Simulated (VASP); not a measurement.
# MgCu2 (Fd-3m) in VASP: notebook

MgCu2 is run at these levels: r2SCAN; tasks: single point.

All numbers are computed with VASP 6.6.1; they aren't measurements. Logs are shortened: lines on timing, memory, paths and dates and some standing lists are left out, and cuts for length are marked.

## 1. The cell of the first run

The structure is cubic, space group Fd-3m (No. 227). Conventional cell: a = 6.822 Å, b = 6.822 Å, c = 6.822 Å, α = 90.00°, β = 90.00°, γ = 90.00°. Mg (site symmetry -43m) has 12 Cu at 2.83 Å and 4 Mg at 2.95 Å within 3.7 Å. Within 3.2 Å of Cu (site symmetry -3m) lie 6 Cu at 2.41 Å and 6 Mg at 2.83 Å.

## 2. Single point, r2SCAN

Input file POSCAR:

```
MgCu2
1.0
    0.0000000000      3.4111897000      3.4111897000
    3.4111897000      0.0000000000      3.4111897000
    3.4111897000      3.4111897000      0.0000000000
Mg Cu
2 4
Direct
    0.0000000000      0.0000000000      0.0000000000
    0.2500000000      0.2500000000      0.2500000000
    0.6250000000      0.6250000000      0.6250000000
    0.1250000000      0.6250000000      0.6250000000
    0.6250000000      0.6250000000      0.1250000000
    0.6250000000      0.1250000000      0.6250000000
```

Input file INCAR.step1:

```
PREC = Accurate ; ENCUT = 520
ISMEAR = -1 ; SIGMA = 0.1
LREAL = False ; LASPH = True
NELM = 80 ; NBANDS = 33
GGA = PE ; ALGO = Normal
EDIFF = 1E-4 ; LWAVE = True
LCHARG = False
```

Input file INCAR.step2:

```
PREC = Accurate ; ENCUT = 520
EDIFF = 1E-6 ; ISMEAR = -1
SIGMA = 0.1 ; LREAL = False
LASPH = True ; NELM = 80
ALGO = Normal ; ISIF = 2
LWAVE = False ; LCHARG = True
METAGGA = R2SCAN ; LMIXTAU = True
LELF = True ; LVHAR = True
NBANDS = 33 ; ISTART = 1
```

Input file KPOINTS:

```
regular mesh
0
Gamma
  8 8 8
```

Potentials or basis: VASP PAW PBE potentials, release 64 (Mg, Cu).

On the command line:

```console
> cat potpaw_PBE.64/Mg/POTCAR potpaw_PBE.64/Cu/POTCAR > POTCAR
> cp INCAR.step1 INCAR
> mpirun -np 1 vasp_std > vasp.out
> cp INCAR.step2 INCAR
> mpirun -np 1 vasp_std > vasp.out
```

OUTCAR:

```text
PREC = Accurate
   ENCUT = 520
   EDIFF = 1E-6
   ISMEAR = -1
   LREAL = False
   LASPH = True
   NELM = 80
   ISIF = 2
   METAGGA = R2SCAN
   ISTART = 1

 ion  position               nearest neighbor table
   1  0.000  0.000  0.000-   3 2.83   5 2.83   6 2.83   3 2.83   4 2.83   5 2.83   3 2.83   4 2.83
                             6 2.83   4 2.83   5 2.83   6 2.83   2 2.95   2 2.95   2 2.95   2 2.95
   2  0.250  0.250  0.250-   4 2.83   5 2.83   6 2.83   3 2.83   4 2.83   6 2.83   3 2.83   4 2.83
                             5 2.83   3 2.83   5 2.83   6 2.83   1 2.95   1 2.95   1 2.95   1 2.95
   3  0.625  0.625  0.625-   4 2.41   5 2.41   6 2.41   5 2.41   6 2.41   4 2.41   1 2.83   2 2.83
                             1 2.83   2 2.83   1 2.83   2 2.83
   4  0.125  0.625  0.625-   3 2.41   5 2.41   6 2.41   3 2.41   5 2.41   6 2.41   2 2.83   1 2.83
                             1 2.83   2 2.83   2 2.83   1 2.83
   5  0.625  0.625  0.125-   3 2.41   3 2.41   4 2.41   6 2.41   6 2.41   4 2.41   1 2.83   2 2.83
                             1 2.83   2 2.83   1 2.83   2 2.83
   6  0.625  0.125  0.625-   3 2.41   5 2.41   3 2.41   4 2.41   5 2.41   4 2.41   2 2.83   1 2.83
                             2 2.83   2 2.83   1 2.83   1 2.83

  LATTYP: Found a face centered cubic cell.
 ALAT       =     6.8223794000

  Lattice vectors:

 A1 = (   0.0000000000,   3.4111897000,   3.4111897000)
 A2 = (   3.4111897000,   0.0000000000,   3.4111897000)
 A3 = (   3.4111897000,   3.4111897000,   0.0000000000)

Analysis of symmetry for initial positions (statically):
=====================================================================
 Subroutine PRICEL returns:
 Original cell was already a primitive cell.

 Routine SETGRP: Setting up the symmetry group for a
 face centered cubic supercell.

 Subroutine GETGRP returns: Found 48 space group operations
 (whereof 24 operations were pure point group operations)
 out of a pool of 48 trial point group operations.

The static configuration has the point symmetry T_d .
 The point group associated with its full space group is O_h .

Analysis of symmetry for dynamics (positions and initial velocities):
=====================================================================
 Subroutine PRICEL returns:
 Original cell was already a primitive cell.

 Routine SETGRP: Setting up the symmetry group for a
 face centered cubic supercell.

 Subroutine GETGRP returns: Found 48 space group operations
 (whereof 24 operations were pure point group operations)
 out of a pool of 48 trial point group operations.

The dynamic configuration has the point symmetry T_d .
[... 112 lines left out ...]
   IBRION =     -1    ionic relax: 0-MD 1-quasi-New 2-CG
   NFREE  =      0    steps in history (QN), initial steepest desc. (CG)
   ISIF   =      2    stress and relaxation
   ISYM   =      2    0-nonsym 1-usesym 2-fastsym
   POTIM  = 0.5000    time-step for ionic-motion
   TEBEG  =    0.0;   TEEND  =   0.0 temperature during run
   PSTRESS=    0.0 pullay stress
   NELECT =      48.0000    total number of electrons
   NUPDOWN=      -1.0000    fix difference up-down
   EMIN   =  10.00;   EMAX   =-10.00  energy-range for DOS
   EFERMI =   0.00;   METHOD = LEGACY
   ISMEAR =    -1;   SIGMA  =   0.10  broadening in eV -4-tet -1-fermi 0-gaus
   EFERMI_NEDOS =   21; number of points for ismear=-14 and -15
   IALGO  =     38    algorithm
   IMIX   =      4    mixing-type and parameters
     AMIX     =   0.40;   BMIX     =  1.00
     AMIX_MAG =   1.60;   BMIX_MAG =  1.00
  volume/ion in A,a.u.               =      13.23        89.29
  Fermi-wavevector in a.u.,A,eV,Ry     =   1.384329  2.616003 26.073760  1.916367
  Thomas-Fermi vector in A             =   2.508844
   LORBIT       =      0    0 simple, 1 ext, 2 COOP (PROOUT), +10 PAW based schemes
   METAGGA = R2SCAN    functional components
   LHFCALC =     F    Hartree Fock is set to
   AEXX    =    0.0000 exact exchange contribution
   IVDW    =     0    specifies the selected vdW correction
   LEPSILON=     F    determine dielectric tensor
   LRPA    =     F    only Hartree local field effects (RPA)
 non-spin polarized calculation
  energy-cutoff  :      520.00
  volume of cell :       79.39
 maximum number of plane-waves:      2162
   NGX = 17   NGY = 17   NGZ = 17

 number of electron      48.0000052 magnetization

 Free energy of the ion-electron system (eV)
  ---------------------------------------------------
  ext. energy  EPLUGINS =         0.00000000
  ---------------------------------------------------
  free energy    TOTEN  =       -52.30628571 eV

  energy without entropy =      -52.23089048  energy(sigma->0) =      -52.26858810

 E-fermi :   6.2700     XC(G=0): -12.3673

 val. band max:        6.2576120666   @ k =   0.2500   0.0000   0.0000
 cond. band min:       6.2833509935   @ k =   0.3750   0.0000   0.0000
 fundamental gap:      0.0257389268
 Fermi energy:         6.2700156252

 k-point     1 :       0.0000    0.0000    0.0000
  band No.  band energies     occupation
      1      -3.2439      2.00000
      2       0.6977      2.00000
      3       1.5276      2.00000
      4       1.5276      2.00000
      5       1.5276      2.00000
      6       1.8797      2.00000
[... 853 lines left out ...]
     32      15.3655      0.00000
     33      17.0848      0.00000

 [... further k-points ...]

------------------------ aborting loop because EDIFF is reached ----------------------------------------

  FORCE on cell =-STRESS in cart. coord.  units (eV):
  Direction    XX          YY          ZZ          XY          YZ          ZX
  --------------------------------------------------------------------------------------
  -------------------------------------------------------------------------------------
  Total        3.6052261      3.6052261      3.6052261     -0.0000000      0.0000000     -0.0000000
  in kB       72.7604669     72.7604669     72.7604669     -0.0000000      0.0000000     -0.0000000
  external PRESSURE =      72.7604669 kB  Pullay stress =       0.0000000 kB

 VOLUME and BASIS-vectors are now :
 -----------------------------------------------------------------------------
  energy-cutoff  :      520.00
  volume of cell :       79.39
      direct lattice vectors                 reciprocal lattice vectors
     0.000000000  3.411189700  3.411189700    -0.146576428  0.146576428  0.146576428
     3.411189700  0.000000000  3.411189700     0.146576428 -0.146576428  0.146576428
     3.411189700  3.411189700  0.000000000     0.146576428  0.146576428 -0.146576428

 POSITION                                       TOTAL-FORCE (eV/Angst)
 -----------------------------------------------------------------------------------
      0.00000      0.00000      0.00000         0.000000      0.000000      0.000000
      1.70559      1.70559      1.70559        -0.000000     -0.000000     -0.000000
      4.26399      4.26399      4.26399        -0.000000     -0.000000      0.000000
      4.26399      2.55839      2.55839        -0.000000     -0.000000      0.000000
      2.55839      2.55839      4.26399        -0.000000     -0.000000      0.000000
      2.55839      4.26399      2.55839        -0.000000     -0.000000      0.000000
 -----------------------------------------------------------------------------------
    total drift:                                0.000000      0.000000      0.000000

  FREE ENERGIE OF THE ION-ELECTRON SYSTEM (eV)
  ---------------------------------------------------
  free  energy   TOTEN  =       -52.3062857105 eV

  energy  without entropy=      -52.2308904796  energy(sigma->0) =      -52.26858810
```

OUTCAR.step1:

```text
PREC = Accurate
   ENCUT = 520
   ISMEAR = -1
   LREAL = False
   LASPH = True
   NELM = 80
[... 1106 lines left out ...]
      4.26399      2.55839      2.55839         0.000000      0.000000     -0.000000
      2.55839      2.55839      4.26399         0.000000      0.000000     -0.000000
      2.55839      4.26399      2.55839         0.000000      0.000000     -0.000000
 -----------------------------------------------------------------------------------
    total drift:                                0.000000      0.000000      0.000000

  FREE ENERGIE OF THE ION-ELECTRON SYSTEM (eV)
  ---------------------------------------------------
  free  energy   TOTEN  =       -18.5795598497 eV

  energy  without entropy=      -18.5015300878  energy(sigma->0) =      -18.54054497
```

OSZICAR.step1:

```text
N       E                     dE             d eps       ncg     rms          rms(c)
DAV:   1     0.370674310523E+03    0.37067E+03   -0.20520E+04  1922   0.216E+03
DAV:   2     0.101580627258E+02   -0.36052E+03   -0.34524E+03  1914   0.380E+02
DAV:   3    -0.227263329506E+02   -0.32884E+02   -0.29530E+02  2083   0.160E+02
DAV:   4    -0.234910073918E+02   -0.76467E+00   -0.76158E+00  2323   0.320E+01
DAV:   5    -0.235054876377E+02   -0.14480E-01   -0.14479E-01  2908   0.382E+00    0.203E+01
DAV:   6    -0.238805396005E+02   -0.37505E+00   -0.62875E+01  2236   0.175E+02    0.139E+01
DAV:   7    -0.186975060086E+02    0.51830E+01   -0.16688E+01  2271   0.857E+01    0.144E+00
DAV:   8    -0.187760335029E+02   -0.78527E-01   -0.22115E+00  2887   0.247E+01    0.361E+00
DAV:   9    -0.185808305674E+02    0.19520E+00   -0.54059E-01  2275   0.154E+01    0.461E-01
DAV:  10    -0.185801405175E+02    0.69005E-03   -0.30879E-02  2870   0.179E+00    0.168E-01
DAV:  11    -0.185795700865E+02    0.57043E-03   -0.25193E-03  2746   0.975E-01    0.476E-02
DAV:  12    -0.185795598497E+02    0.10237E-04   -0.33562E-04  1838   0.240E-01
   1 F= -.18579560E+02 E0= -.18540545E+02  d E =-.780298E-01
```

It took 3.7 min on 1 thread of Intel Xeon Platinum 8488C (Sapphire Rapids), shared host; peak memory 0.25 GiB.

What came out:

```yaml
Free_energy: -52.3063 eV
Pressure: 7.3 GPa
Band_gap_on_the_k_mesh: zero (bands 24 and 25 overlap by 0.87 eV)
```

Caveat: the cell stands under pressure; the PAW data sets were made with another functional, which shifts forces and pressure a little.

(Continued in part 2 of 2.)
